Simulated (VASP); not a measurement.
# Ta3Ru2 (I4mm) in VASP: single point with PBEsol

Aim: the single point of Ta3Ru2 with PBEsol.

Everything below comes from runs of VASP 6.6.1. Logs are shortened: lines on timing, memory, paths and dates and some standing lists are left out, and cuts for length are marked.

## 1. The cell of the first run

Symmetry: I4mm, No. 107, tetragonal system. Conventional cell: a = 3.189 Å, b = 3.189 Å, c = 31.272 Å, α = 90.00°, β = 90.00°, γ = 90.00°. Ta (site symmetry 4mm) has 4 Ru at 2.78 Å and 9 Ta at 2.79 to 3.19 Å within 3.7 Å. Ta (site symmetry 4mm) has 1 Ta at 1.64 Å within 2.2 Å. Ta (site symmetry 4mm) has 8 Ru at 2.71 to 2.72 Å and 6 Ta at 3.05 to 3.19 Å within 3.6 Å. Within 3.6 Å of Ta (site symmetry 4mm) lie 8 Ru at 2.72 Å and 6 Ta at 3.05 to 3.19 Å. Ta (site symmetry 4mm) has 8 Ru at 2.71 to 2.72 Å and 6 Ta at 3.05 to 3.19 Å within 3.6 Å. Ta (site symmetry 4mm) has 1 Ta at 1.64 Å within 2.2 Å. Ru (site symmetry 4mm) has 8 Ta at 2.71 to 2.78 Å and 5 Ru at 3.03 to 3.19 Å within 3.6 Å. Ru (site symmetry 4mm) has 8 Ta at 2.72 Å and 6 Ru at 3.03 to 3.19 Å within 3.6 Å.

## 2. Single point, PBEsol (the part above a cut slid along it)

Input file INCAR:

```
SYSTEM = Ta3Ru2
PREC = Accurate
ENCUT = 500
EDIFF = 1E-6
ISMEAR = 0
SIGMA = 0.15
LREAL = .False.
LASPH = .True.
NELM = 120
ALGO = Normal
ISIF = 2
LWAVE = .False.
LCHARG = .False.
GGA = PS
ISYM = 0
NBANDS = 72
GGA_COMPAT = .False.
KPAR = 4
```

Input file KPOINTS:

```
regular mesh
0
Gamma
  12 12 3
  0 0 0
```

Input file POSCAR:

```
Ta3Ru2
1.0
   -3.1889496264      0.0000000000      0.0000000000
    0.0000000000     -3.1889496264      0.0000000000
   -1.5944748132      1.5944748132     15.6359032188
Ta Ru
6 4
Direct
    0.5785969010      0.4214030989      0.8428061979
    0.9738030990      0.0261969010      0.0523938021
    0.8738237890      1.1261762110      0.2523524220
    0.7762000000      1.2238000000      0.4476000000
    0.6785762110      1.3214237890      0.6428475780
    0.0262000000      0.9738000000      0.9476000000
    0.4218156119      0.5781843880      0.1563687761
    0.3249040249      0.6750959751      0.3501919502
    0.2274959751      0.7725040249      0.5450080498
    0.1305843881      0.8694156119      0.7388312239
```

Potentials or basis: VASP PAW PBE potentials, release 64 (Ta_pv, Ru_pv).

The run is started by

```console
$ cat potpaw_PBE.64/Ta_pv/POTCAR potpaw_PBE.64/Ru_pv/POTCAR > POTCAR
$ mpirun -np 4 vasp_std > vasp.out
```

OUTCAR:

```text
SYSTEM = Ta3Ru2
   PREC = Accurate
   ENCUT = 500
   EDIFF = 1E-6
   ISMEAR = 0
   LREAL = .False.
   LASPH = .True.
   NELM = 120
   ISIF = 2
   GGA = PS
   ISYM = 0

 ion  position               nearest neighbor table
   1  0.579  0.421  0.843-  10 2.78  10 2.78  10 2.78  10 2.78   6 2.79   6 2.79   6 2.79   6 2.79
                             5 3.13
   2  0.974  0.026  0.052-   6 1.64   7 2.78   7 2.78   7 2.78   7 2.78   3 3.13   6 3.59   6 3.59
                             6 3.59   6 3.59
   3  0.874  0.126  0.252-   7 2.71   7 2.71   7 2.71   7 2.71   8 2.72   8 2.72   8 2.72   8 2.72
                             4 3.05   2 3.13
   4  0.776  0.224  0.448-   8 2.72   9 2.72   9 2.72   8 2.72   8 2.72   9 2.72   9 2.72   8 2.72
                             5 3.05   3 3.05
   5  0.679  0.321  0.643-  10 2.71  10 2.71  10 2.71  10 2.71   9 2.72   9 2.72   9 2.72   9 2.72
                             4 3.05   1 3.13
   6  0.026  0.974  0.948-   2 1.64   1 2.79   1 2.79   1 2.79   1 2.79  10 3.26   2 3.59   2 3.59
                             2 3.59   2 3.59
   7  0.422  0.578  0.156-   3 2.71   3 2.71   3 2.71   3 2.71   2 2.78   2 2.78   2 2.78   2 2.78
                             8 3.03
   8  0.325  0.675  0.350-   4 2.72   4 2.72   4 2.72   4 2.72   3 2.72   3 2.72   3 2.72   3 2.72
                             7 3.03   9 3.05
   9  0.227  0.773  0.545-   4 2.72   4 2.72   4 2.72   4 2.72   5 2.72   5 2.72   5 2.72   5 2.72
                            10 3.03   8 3.05
  10  0.131  0.869  0.739-   5 2.71   5 2.71   5 2.71   5 2.71   1 2.78   1 2.78   1 2.78   1 2.78
                             9 3.03   6 3.26

 -----------------------------------------------------------------------------
|                                                                             |
|           W    W    AA    RRRRR   N    N  II  N    N   GGGG   !!!           |
|           W    W   A  A   R    R  NN   N  II  NN   N  G    G  !!!           |
|           W    W  A    A  R    R  N N  N  II  N N  N  G       !!!           |
|           W WW W  AAAAAA  RRRRR   N  N N  II  N  N N  G  GGG   !            |
|           WW  WW  A    A  R   R   N   NN  II  N   NN  G    G                |
|           W    W  A    A  R    R  N    N  II  N    N   GGGG   !!!           |
|                                                                             |
|     The distance between some ions is very small. Please check the          |
|     nearest-neighbor list in the OUTCAR file.                               |
|     I HOPE YOU KNOW WHAT YOU ARE DOING!                                     |
|                                                                             |
 -----------------------------------------------------------------------------

IMPORTANT INFORMATION: All symmetrisations will be switched off!
NOSYMM: (Re-)initialisation of all symmetry stuff for point group C_1.

----------------------------------------------------------------------------------------

                                     Primitive cell

  volume of cell :     159.0077

  direct lattice vectors                    reciprocal lattice vectors
    -3.188949626  0.000000000  0.000000000    -0.313582877  0.000000000 -0.031977686
     0.000000000 -3.188949626  0.000000000     0.000000000 -0.313582877  0.031977686
    -1.594474813  1.594474813 15.635903219     0.000000000  0.000000000  0.063955372

  length of vectors
     3.188949626  3.188949626 15.797663414     0.315209127  0.315209127  0.063955372

  position of ions in fractional coordinates (direct lattice)
     0.578596901  0.421403099  0.842806198
     0.973803099  0.026196901  0.052393802
     0.873823789  0.126176211  0.252352422
     0.776200000  0.223800000  0.447600000
     0.678576211  0.321423789  0.642847578
     0.026200000  0.973800000  0.947600000
     0.421815612  0.578184388  0.156368776
     0.324904025  0.675095975  0.350191950
     0.227495975  0.772504025  0.545008050
     0.130584388  0.869415612  0.738831224

  ion indices of the primitive-cell ions
   primitive index   ion index
                 1           1
                 2           2
                 3           3
                 4           4
                 5           5
                 6           6
                 7           7
                 8           8
                 9           9
                10          10

----------------------------------------------------------------------------------------

 KPOINTS: regular mesh

Automatic generation of k-mesh.
 Grid dimensions read from file:
 generate k-points for:   12   12    3

 Generating k-lattice:

  Cartesian coordinates                     Fractional coordinates (reciprocal lattice)
    -0.026131906  0.000000000 -0.002664807     0.083333333  0.000000000 -0.000000000
     0.000000000 -0.026131906  0.002664807     0.000000000  0.083333333  0.000000000
     0.000000000  0.000000000  0.021318457     0.000000000  0.000000000  0.333333333

  Length of vectors
     0.026267427  0.026267427  0.021318457

  Shift w.r.t. Gamma in fractional coordinates (k-lattice)
     0.000000000  0.000000000  0.000000000

 -----------------------------------------------------------------------------
|                                                                             |
|           W    W    AA    RRRRR   N    N  II  N    N   GGGG   !!!           |
|           W    W   A  A   R    R  NN   N  II  NN   N  G    G  !!!           |
|           W    W  A    A  R    R  N N  N  II  N N  N  G       !!!           |
|           W WW W  AAAAAA  RRRRR   N  N N  II  N  N N  G  GGG   !            |
|           WW  WW  A    A  R   R   N   NN  II  N   NN  G    G                |
|           W    W  A    A  R    R  N    N  II  N    N   GGGG   !!!           |
|                                                                             |
|     Your reciprocal lattice and k-lattice belong to different lattice       |
|     classes:                                                                |
|                                                                             |
|        The reciprocal lattice is body-centered tetragonal,                  |
|        whereas your k-lattice is base-centered monoclinic.                  |
|                                                                             |
|     Results are often still useful ...                                      |
|                                                                             |
 -----------------------------------------------------------------------------

 WARNING: IBZKPT: internal override: KBLOWUP is changed to .FALSE.
      ... skipping the blow-up phase ...

 Subroutine IBZKPT returns following result:
 ===========================================

 Found    218 irreducible k-points:

 Following reciprocal coordinates:
            Coordinates               Weight
  0.000000  0.000000  0.000000      1.000000
  0.083333  0.000000  0.000000      2.000000
  0.166667  0.000000  0.000000      2.000000
  0.250000  0.000000 -0.000000      2.000000
  0.333333  0.000000 -0.000000      2.000000
  0.416667  0.000000  0.000000      2.000000
[... 16 lines left out ...]
  0.250000  0.166667 -0.000000      2.000000
  0.333333  0.166667 -0.000000      2.000000
 [... further k-points ...]
   k-points           NKPTS =    218   k-points in BZ     NKDIM =    218   number of bands    NBANDS=     72
   number of dos      NEDOS =    301   number of ions     NIONS =     10
   total plane-waves  NPLWV =  69120
   dimension x,y,z NGX =    24 NGY =   24 NGZ =  120
   dimension x,y,z NGXF=    48 NGYF=   48 NGZF=  240
   ions per type =               6   4
   NGX,Y,Z   is equivalent  to a cutoff of  12.51, 12.51, 12.63 a.u.
   NGXF,Y,Z  is equivalent  to a cutoff of  25.02, 25.02, 25.26 a.u.
 SYSTEM =  Ta3Ru2
   PREC   = accura    normal or accurate (medium, high low for compatibility)
   ISTART =      0    job   : 0-new  1-cont  2-samecut
   ICHARG =      2    charge: 1-file 2-atom 10-const
   ISPIN  =      1    spin polarized calculation?
   LNONCOLLINEAR =      F non collinear calculations
   LSORBIT =      F    spin-orbit coupling
   LASPH  =      T    aspherical Exc in radial PAW
   ENCUT  =  500.0 eV  36.75 Ry    6.06 a.u.   5.81  5.81 28.80*2*pi/ulx,y,z
   NELM   =    120;   NELMIN=  2; NELMDL= -5     # of ELM steps
   EDIFF  = 0.1E-05   stopping-criterion for ELM
   LREAL  =      F    real-space projection
   EDIFFG = 0.1E-04   stopping-criterion for IOM
   NSW    =      0    number of steps for IOM
   IBRION =     -1    ionic relax: 0-MD 1-quasi-New 2-CG
   NFREE  =      0    steps in history (QN), initial steepest desc. (CG)
   ISIF   =      2    stress and relaxation
   ISYM   =      0    0-nonsym 1-usesym 2-fastsym
   POTIM  = 0.5000    time-step for ionic-motion
   TEBEG  =    0.0;   TEEND  =   0.0 temperature during run
   PSTRESS=    0.0 pullay stress
   NELECT =     122.0000    total number of electrons
   NUPDOWN=      -1.0000    fix difference up-down
   EMIN   =  10.00;   EMAX   =-10.00  energy-range for DOS
   EFERMI =   0.00;   METHOD = LEGACY
   ISMEAR =     0;   SIGMA  =   0.15  broadening in eV -4-tet -1-fermi 0-gaus
   EFERMI_NEDOS =   21; number of points for ismear=-14 and -15
   IALGO  =     38    algorithm
   IMIX   =      4    mixing-type and parameters
     AMIX     =   0.40;   BMIX     =  1.00
     AMIX_MAG =   1.60;   BMIX_MAG =  1.00
  volume/ion in A,a.u.               =      15.90       107.30
  Fermi-wavevector in a.u.,A,eV,Ry     =   1.498725  2.832180 30.561097  2.246177
  Thomas-Fermi vector in A             =   2.610447
   LORBIT       =      0    0 simple, 1 ext, 2 COOP (PROOUT), +10 PAW based schemes
   GGA     = PS    functional components
   LHFCALC =     F    Hartree Fock is set to
   AEXX    =    0.0000 exact exchange contribution
   IVDW    =     0    specifies the selected vdW correction
   LEPSILON=     F    determine dielectric tensor
   LRPA    =     F    only Hartree local field effects (RPA)
 non-spin polarized calculation
 Gauss-broadening in eV      SIGMA  =   0.15
  energy-cutoff  :      500.00
  volume of cell :      159.01
 maximum number of plane-waves:      4084
   NGX = 11   NGY = 11   NGZ = 57

 number of electron     122.0000002 magnetization

 Free energy of the ion-electron system (eV)
  ---------------------------------------------------
  ext. energy  EPLUGINS =         0.00000000
  ---------------------------------------------------
  free energy    TOTEN  =      -101.27411555 eV

  energy without entropy =     -101.16033915  energy(sigma->0) =     -101.21722735

 E-fermi :   8.5622     XC(G=0): -13.2842

 val. band max:        8.5581395177   @ k =  -0.4167  -0.3333   0.3333
 cond. band min:       8.5647424193   @ k =   0.2500   0.5000   0.3333
 fundamental gap:      0.0066029016
 Fermi energy:         8.5621962057

 k-point     1 :       0.0000    0.0000    0.0000
  band No.  band energies     occupation
      1     -34.6486      2.00000
      2     -34.5828      2.00000
      3     -34.5826      2.00000
      4     -34.5672      2.00000
      5     -34.5636      2.00000
      6     -34.5635      2.00000
[... 64 lines left out ...]
     71      10.0666      0.00000
     72      10.2421      0.00000

 k-point     2 :       0.0833    0.0000    0.0000
  band No.  band energies     occupation
      1     -34.6494      2.00000
      2     -34.5897      2.00000
      3     -34.5815      2.00000
      4     -34.5719      2.00000
      5     -34.5663      2.00000
      6     -34.5626      2.00000
[... 1642 lines left out ...]
 k-point    24 :       0.3333    0.1667   -0.0000
  band No.  band energies     occupation
      1     -34.6584      2.00000
      2     -34.6519      2.00000
      3     -34.6444      2.00000
      4     -34.5983      2.00000
      5     -34.5813      2.00000
      6     -34.5618      2.00000
[... 64 lines left out ...]
     71      10.0683      0.00000
     72      10.1494      0.00000

 [... further k-points ...]

------------------------ aborting loop because EDIFF is reached ----------------------------------------

  FORCE on cell =-STRESS in cart. coord.  units (eV):
  Direction    XX          YY          ZZ          XY          YZ          ZX
  --------------------------------------------------------------------------------------
  -------------------------------------------------------------------------------------
  Total       -3.0820577     -3.0820656    118.6797060      0.0090676     -0.0057987      0.0058249
  in kB      -31.0551090    -31.0551886   1195.8280949      0.0913662     -0.0584279      0.0586920
  external PRESSURE =     377.9059324 kB  Pullay stress =       0.0000000 kB

 VOLUME and BASIS-vectors are now :
 -----------------------------------------------------------------------------
  energy-cutoff  :      500.00
  volume of cell :      159.01
      direct lattice vectors                 reciprocal lattice vectors
    -3.188949626  0.000000000  0.000000000    -0.313582877  0.000000000 -0.031977686
     0.000000000 -3.188949626  0.000000000     0.000000000 -0.313582877  0.031977686
    -1.594474813  1.594474813 15.635903219     0.000000000  0.000000000  0.063955372

 POSITION                                       TOTAL-FORCE (eV/Angst)
 -----------------------------------------------------------------------------------
     -3.18895      0.00000     13.17804        -0.000924      0.000923     -1.443764
     -3.18895      0.00000      0.81922        -0.001283      0.001282     69.199070
     -3.18895      0.00000      3.94576        -0.000079      0.000079     -0.586707
     -3.18895      0.00000      6.99863         0.000377     -0.000378     -0.047048
     -3.18895      0.00000     10.05150        -0.000782      0.000779      0.319272
     -1.59447     -1.59447     14.81658         0.000002     -0.000005    -69.322762
     -1.59447     -1.59447      2.44497         0.001281     -0.001279      1.321026
     -1.59447     -1.59447      5.47557        -0.001184      0.001188      0.316789
     -1.59447     -1.59447      8.52169        -0.000001      0.000001      0.122975
     -1.59447     -1.59447     11.55229         0.002593     -0.002591      0.121149
 -----------------------------------------------------------------------------------
    total drift:                               -0.000132      0.000142      0.000121

  FREE ENERGIE OF THE ION-ELECTRON SYSTEM (eV)
  ---------------------------------------------------
  free  energy   TOTEN  =      -101.2741155537 eV

  energy  without entropy=     -101.1603391484  energy(sigma->0) =     -101.21722735
```

Wall time 13 min (4 MPI ranks of Intel Xeon Platinum 8488C (Sapphire Rapids), shared host); peak memory 1.5 GiB.

Results:

```
Free energy            : -101.2741 eV
Pressure               : 37.8 GPa
Largest force          : 69.323 eV/Å
Band gap on the k mesh : zero (bands 61 and 62 overlap by 0.52 eV)
```

Forces on the atoms (eV/Å):
```
Ta   -0.001   0.001  -1.444
Ta   -0.001   0.001  69.199
Ta    0.000   0.000  -0.587
Ta    0.000   0.000  -0.047
Ta   -0.001   0.001   0.319
Ta    0.000   0.000 -69.323
Ru    0.001  -0.001   1.321
Ru   -0.001   0.001   0.317
Ru    0.000   0.000   0.123
Ru    0.003  -0.003   0.121
```

Levels at points of the mesh, in eV from the Fermi level:
```tsv
k point	band 58	band 59	band 60	band 61	band 62	band 63	band 64	band 65
(0.00, 0.00, 0.00)	-1.51	-1.51	-1.42	-0.59	-0.11	0.04	0.04	0.89
(0.50, 0.00, 0.00)	-0.80	-0.60	-0.60	-0.09	-0.03	0.02	0.18	0.48
(0.00, 0.50, 0.00)	-0.80	-0.60	-0.60	-0.09	-0.03	0.02	0.18	0.48
(0.50, 0.50, 0.00)	-0.40	-0.29	-0.17	-0.03	-0.01	0.05	0.13	0.56
```

Caveat: the cell differs from its parent crystal (the part above a cut slid along it); atoms lie so close that the PAW spheres overlap strongly, which falsifies energies and pressures; the stress differs along the axes, from -3 to 120 GPa; the PAW data sets were made with another functional, which shifts forces and pressure a little; spin-orbit coupling is left out, which moves the levels of the heavy elements.
